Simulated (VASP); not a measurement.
# K2S (Fm-3m) in VASP: single point with HSE06

Aim: the single point of K2S with HSE06.

Everything below comes from runs of VASP 6.6.1. Logs are shortened: lines on timing, memory, paths and dates and some standing lists are left out, and cuts for length are marked.

### Step 1. The cell of the first run

The structure is cubic, space group Fm-3m (No. 225). The conventional cell has a = 7.462 Å, b = 7.462 Å, c = 7.462 Å, α = 90.00°, β = 90.00°, γ = 90.00°. K (site symmetry -43m) has 4 S at 3.23 Å and 6 K at 3.73 Å within 4.3 Å. S (site symmetry m-3m) has 8 K at 3.23 Å within 4.3 Å.

### Step 2. Single point, HSE06

File POSCAR:

```
K2S
1.0
    0.0000000000      3.7310379000      3.7310379000
    3.7310379000      0.0000000000      3.7310379000
    3.7310379000      3.7310379000      0.0000000000
K S
2 1
Direct
    0.7500000000      0.7500000000      0.7500000000
    0.2500000000      0.2500000000      0.2500000000
    0.0000000000      0.0000000000      0.0000000000
```

File INCAR.step1:

```
SYSTEM = K2S
  ALGO = Normal
  EDIFF = 1E-5
  ENCUT = 400
  GGA = PE
  GGA_COMPAT = .False.
  ISIF = 2
  ISMEAR = -1
  LASPH = .True.
  LCHARG = .False.
  LREAL = .False.
  LUSENCCL = .False.
  LWAVE = .True.
  NBANDS = 19
  NELM = 120
  PREC = Accurate
  SIGMA = 0.01
```

File INCAR.step2:

```
SYSTEM = K2S
  ALGO = Normal
  EDIFF = 1E-6
  ENCUT = 400
  GGA = PE
  GGA_COMPAT = .False.
  HFSCREEN = 0.2079
  ISIF = 2
  ISMEAR = -1
  ISTART = 1
  LASPH = .True.
  LCHARG = .False.
  LHFCALC = .True.
  LREAL = .False.
  LUSENCCL = .False.
  LWAVE = .False.
  NBANDS = 19
  NELM = 120
  PREC = Accurate
  PRECFOCK = Normal
  SIGMA = 0.01
```

File KPOINTS:

```
k-points
0
Gamma
  2 2 2
  0 0 0
```

Potentials or basis: VASP PAW PBE potentials, release 64 (K_sv, S).

On the command line:

```console
$ cat potpaw_PBE.64/K_sv/POTCAR potpaw_PBE.64/S/POTCAR > POTCAR
$ cp INCAR.step1 INCAR
$ mpirun -np 1 vasp_std > vasp.out
$ cp INCAR.step2 INCAR
$ mpirun -np 1 vasp_std > vasp.out
```

OUTCAR:

```text
SYSTEM = K2S
   EDIFF = 1E-6
   ENCUT = 400
   GGA = PE
   HFSCREEN = 0.2079
   ISIF = 2
   ISMEAR = -1
   ISTART = 1
   LASPH = .True.
   LHFCALC = .True.
   LREAL = .False.
   NELM = 120
   PREC = Accurate
   PRECFOCK = Normal

 ion  position               nearest neighbor table
   1  0.750  0.750  0.750-   3 3.23   3 3.23   3 3.23   3 3.23   2 3.73   2 3.73   2 3.73   2 3.73
                             2 3.73   2 3.73
   2  0.250  0.250  0.250-   3 3.23   3 3.23   3 3.23   3 3.23   1 3.73   1 3.73   1 3.73   1 3.73
                             1 3.73   1 3.73
   3  0.000  0.000  0.000-   1 3.23   1 3.23   1 3.23   2 3.23   2 3.23   2 3.23   2 3.23   1 3.23

  LATTYP: Found a face centered cubic cell.
 ALAT       =     7.4620758000

  Lattice vectors:

 A1 = (   0.0000000000,   3.7310379000,   3.7310379000)
 A2 = (   3.7310379000,   0.0000000000,   3.7310379000)
 A3 = (   3.7310379000,   3.7310379000,   0.0000000000)

Analysis of symmetry for initial positions (statically):
=====================================================================
 Subroutine PRICEL returns:
 Original cell was already a primitive cell.

 Routine SETGRP: Setting up the symmetry group for a
 face centered cubic supercell.

 Subroutine GETGRP returns: Found 48 space group operations
 (whereof 48 operations were pure point group operations)
 out of a pool of 48 trial point group operations.

The static configuration has the point symmetry O_h .

Analysis of symmetry for dynamics (positions and initial velocities):
=====================================================================
 Subroutine PRICEL returns:
 Original cell was already a primitive cell.

 Routine SETGRP: Setting up the symmetry group for a
 face centered cubic supercell.

 Subroutine GETGRP returns: Found 48 space group operations
 (whereof 48 operations were pure point group operations)
 out of a pool of 48 trial point group operations.

The dynamic configuration has the point symmetry O_h .

 Subroutine INISYM returns: Found 48 space group operations
 (whereof 48 operations are pure point group operations),
 and found     1 'primitive' translations

----------------------------------------------------------------------------------------

                                     Primitive cell

  volume of cell :     103.8769

  direct lattice vectors                    reciprocal lattice vectors
     0.000000000  3.731037900  3.731037900    -0.134010968  0.134010968  0.134010968
     3.731037900  0.000000000  3.731037900     0.134010968 -0.134010968  0.134010968
     3.731037900  3.731037900  0.000000000     0.134010968  0.134010968 -0.134010968

  length of vectors
     5.276484400  5.276484400  5.276484400     0.232113805  0.232113805  0.232113805

  position of ions in fractional coordinates (direct lattice)
     0.750000000  0.750000000  0.750000000
     0.250000000  0.250000000  0.250000000
     0.000000000  0.000000000  0.000000000

  ion indices of the primitive-cell ions
   primitive index   ion index
                 1           1
                 2           2
                 3           3

----------------------------------------------------------------------------------------

 KPOINTS: k-points

Automatic generation of k-mesh.
 Grid dimensions read from file:
 generate k-points for:    2    2    2

 Generating k-lattice:

  Cartesian coordinates                     Fractional coordinates (reciprocal lattice)
    -0.067005484  0.067005484  0.067005484     0.500000000  0.000000000  0.000000000
     0.067005484 -0.067005484  0.067005484     0.000000000  0.500000000  0.000000000
     0.067005484  0.067005484 -0.067005484     0.000000000  0.000000000  0.500000000

  Length of vectors
     0.116056903  0.116056903  0.116056903

  Shift w.r.t. Gamma in fractional coordinates (k-lattice)
     0.000000000  0.000000000  0.000000000

 Subroutine IBZKPT returns following result:
 ===========================================

 Found      3 irreducible k-points:

 Following reciprocal coordinates:
            Coordinates               Weight
  0.000000  0.000000  0.000000      1.000000
  0.500000  0.000000  0.000000      4.000000
  0.500000  0.500000  0.000000      3.000000
   k-points           NKPTS =      3   k-points in BZ     NKDIM =      8   number of bands    NBANDS=     19
   number of dos      NEDOS =    301   number of ions     NIONS =      3
   total plane-waves  NPLWV =  46656
   dimension x,y,z NGX =    36 NGY =   36 NGZ =   36
   dimension x,y,z NGXF=    72 NGYF=   72 NGZF=   72
   ions per type =               2   1
   NGX,Y,Z   is equivalent  to a cutoff of  11.34, 11.34, 11.34 a.u.
   NGXF,Y,Z  is equivalent  to a cutoff of  22.69, 22.69, 22.69 a.u.
 SYSTEM =  K2S
   PREC   = accura    normal or accurate (medium, high low for compatibility)
   ISTART =      1    job   : 0-new  1-cont  2-samecut
   ICHARG =      0    charge: 1-file 2-atom 10-const
   ISPIN  =      1    spin polarized calculation?
   LNONCOLLINEAR =      F non collinear calculations
   LSORBIT =      F    spin-orbit coupling
   LASPH  =      T    aspherical Exc in radial PAW
   ENCUT  =  400.0 eV  29.40 Ry    5.42 a.u.   8.60  8.60  8.60*2*pi/ulx,y,z
   NELM   =    120;   NELMIN=  2; NELMDL=  0     # of ELM steps
   EDIFF  = 0.1E-05   stopping-criterion for ELM
   LREAL  =      F    real-space projection
   EDIFFG = 0.1E-04   stopping-criterion for IOM
   NSW    =      0    number of steps for IOM
   IBRION =     -1    ionic relax: 0-MD 1-quasi-New 2-CG
   NFREE  =      0    steps in history (QN), initial steepest desc. (CG)
   ISIF   =      2    stress and relaxation
   ISYM   =      3    0-nonsym 1-usesym 2-fastsym
   POTIM  = 0.5000    time-step for ionic-motion
   TEBEG  =    0.0;   TEEND  =   0.0 temperature during run
   PSTRESS=    0.0 pullay stress
   NELECT =      24.0000    total number of electrons
   NUPDOWN=      -1.0000    fix difference up-down
   EMIN   =  10.00;   EMAX   =-10.00  energy-range for DOS
   EFERMI =   0.00;   METHOD = LEGACY
   ISMEAR =    -1;   SIGMA  =   0.01  broadening in eV -4-tet -1-fermi 0-gaus
   EFERMI_NEDOS =   21; number of points for ismear=-14 and -15
   IALGO  =     38    algorithm
   IMIX   =      1    mixing-type and parameters
     AMIX     =   0.40;   BMIX     =  1.00
     AMIX_MAG =   1.60;   BMIX_MAG =  1.00
  volume/ion in A,a.u.               =      34.63       233.67
  Fermi-wavevector in a.u.,A,eV,Ry     =   1.004552  1.898327 13.729965  1.009124
  Thomas-Fermi vector in A             =   2.137175
   LORBIT       =      0    0 simple, 1 ext, 2 COOP (PROOUT), +10 PAW based schemes
   GGA     = PE    functional components
   LHFCALC =     T    Hartree Fock is set to
   PRECFOCK=normal    Normal, Fast or Accurate (Low or Medium for compatibility)
   ENCUT4O =  -1.0   cutoff for four orbital integrals eV
   NKREDX  =     1    reduce k-point grid by
   NKREDY  =     1    reduce k-point grid by
   NKREDZ  =     1    reduce k-point grid by
   AEXX    =    0.2500 exact exchange contribution
   HFSCREEN=    0.2079 screening length (either q_TF or 0.3 A-1)
   HFSCREENC=   0.2079 screening length for correlation (either q_TF or 0.3 A-1)
   ENCUTFOCK=  -1.0 apply spherical cutoff to Coloumb kernel
   IVDW    =     0    specifies the selected vdW correction
   LEPSILON=     F    determine dielectric tensor
   LRPA    =     F    only Hartree local field effects (RPA)
 non-spin polarized calculation
  energy-cutoff  :      400.00
  volume of cell :      103.88
 maximum number of plane-waves:      1917
 NGX is ok and might be reduce to    36
  NGX = 28; NGY = 28; NGZ = 28

 number of electron      24.0000002 magnetization

 Free energy of the ion-electron system (eV)
  ---------------------------------------------------
  ext. energy  EPLUGINS =         0.00000000
  ---------------------------------------------------
  free energy    TOTEN  =       -10.79872170 eV

  energy without entropy =      -10.79872170  energy(sigma->0) =      -10.79872170

 E-fermi :  -0.7049     XC(G=0):  -6.0648

 val. band max:       -1.0663292363   @ k =   0.5000   0.5000   0.0000
 cond. band min:       2.1962842585   @ k =   0.0000   0.0000   0.0000
 fundamental gap:      3.2626134948
 Fermi energy:        -0.7049345746

 k-point     1 :       0.0000    0.0000    0.0000
  band No.  band energies     occupation
      1     -32.7410      2.00000
      2     -32.6637      2.00000
      3     -14.9715      2.00000
      4     -14.9715      2.00000
      5     -14.9715      2.00000
      6     -14.7462      2.00000
      7     -14.7462      2.00000
      8     -14.7462      2.00000
      9     -11.6234      2.00000
     10      -1.2330      2.00000
     11      -1.2330      2.00000
     12      -1.2330      2.00000
     13       2.1963      0.00000
     14       5.5869      0.00000
     15       5.5869      0.00000
     16       7.5793      0.00000
     17       7.5793      0.00000
     18       7.5793      0.00000
     19       8.3770      0.00000

 k-point     2 :       0.5000    0.0000    0.0000
  band No.  band energies     occupation
      1     -32.7014      2.00000
      2     -32.7013      2.00000
      3     -14.9733      2.00000
      4     -14.8860      2.00000
      5     -14.8730      2.00000
      6     -14.8730      2.00000
      7     -14.8609      2.00000
      8     -14.8609      2.00000
      9     -11.4170      2.00000
     10      -1.6767      2.00000
     11      -1.1186      2.00000
     12      -1.1186      2.00000
     13       4.6072      0.00000
     14       4.8868      0.00000
     15       5.8184      0.00000
     16       5.8184      0.00000
     17       7.8170      0.00000
     18       7.8173      0.00000
     19       7.9724      0.00000

 k-point     3 :       0.5000    0.5000    0.0000
  band No.  band energies     occupation
      1     -32.7137      2.00000
      2     -32.6881      2.00000
      3     -15.1776      2.00000
      4     -15.0337      2.00000
      5     -15.0337      2.00000
      6     -14.7111      2.00000
      7     -14.7111      2.00000
      8     -14.6820      2.00000
      9     -11.3676      2.00000
     10      -1.7945      2.00000
     11      -1.0663      2.00000
     12      -1.0663      2.00000
     13       3.3595      0.00000
     14       5.3118      0.00000
     15       6.6064      0.00000
     16       6.8587      0.00000
     17       7.6653      0.00000
     18       7.6653      0.00000
     19       7.8439      0.00000

------------------------ aborting loop because EDIFF is reached ----------------------------------------

  FORCE on cell =-STRESS in cart. coord.  units (eV):
  Direction    XX          YY          ZZ          XY          YZ          ZX
  --------------------------------------------------------------------------------------
  -------------------------------------------------------------------------------------
  Total       -0.1781494     -0.1781494     -0.1781494      0.0000000     -0.0000000      0.0000000
  in kB       -2.7477415     -2.7477415     -2.7477415      0.0000000     -0.0000000      0.0000000
  external PRESSURE =      -2.7477415 kB  Pullay stress =       0.0000000 kB

 VOLUME and BASIS-vectors are now :
 -----------------------------------------------------------------------------
  energy-cutoff  :      400.00
  volume of cell :      103.88
      direct lattice vectors                 reciprocal lattice vectors
     0.000000000  3.731037900  3.731037900    -0.134010968  0.134010968  0.134010968
     3.731037900  0.000000000  3.731037900     0.134010968 -0.134010968  0.134010968
     3.731037900  3.731037900  0.000000000     0.134010968  0.134010968 -0.134010968

 POSITION                                       TOTAL-FORCE (eV/Angst)
 -----------------------------------------------------------------------------------
      5.59656      5.59656      5.59656        -0.000000      0.000000      0.000000
      1.86552      1.86552      1.86552         0.000000     -0.000000     -0.000000
      0.00000      0.00000      0.00000        -0.000000     -0.000000     -0.000000
 -----------------------------------------------------------------------------------
    total drift:                               -0.000000     -0.000000     -0.000002

  FREE ENERGIE OF THE ION-ELECTRON SYSTEM (eV)
  ---------------------------------------------------
  free  energy   TOTEN  =       -10.7987216952 eV

  energy  without entropy=      -10.7987216952  energy(sigma->0) =      -10.79872170
```

Run time: 83 s. Hardware: 1 × NVIDIA H100 80GB with 1 thread of AMD EPYC 7R13 (Zen 3), shared host; peak memory 1.3 GiB.

Results:

| Quantity | Value |
| --- | --- |
| Free energy | -10.7987 eV |
| Pressure | -0.3 GPa |
| Band gap on the k mesh | 3.26 eV (least direct gap 3.43 eV) |

Caveat: the k points lie up to 0.73 Å⁻¹ apart; the PAW data sets were made with another functional, which shifts forces and pressure a little.
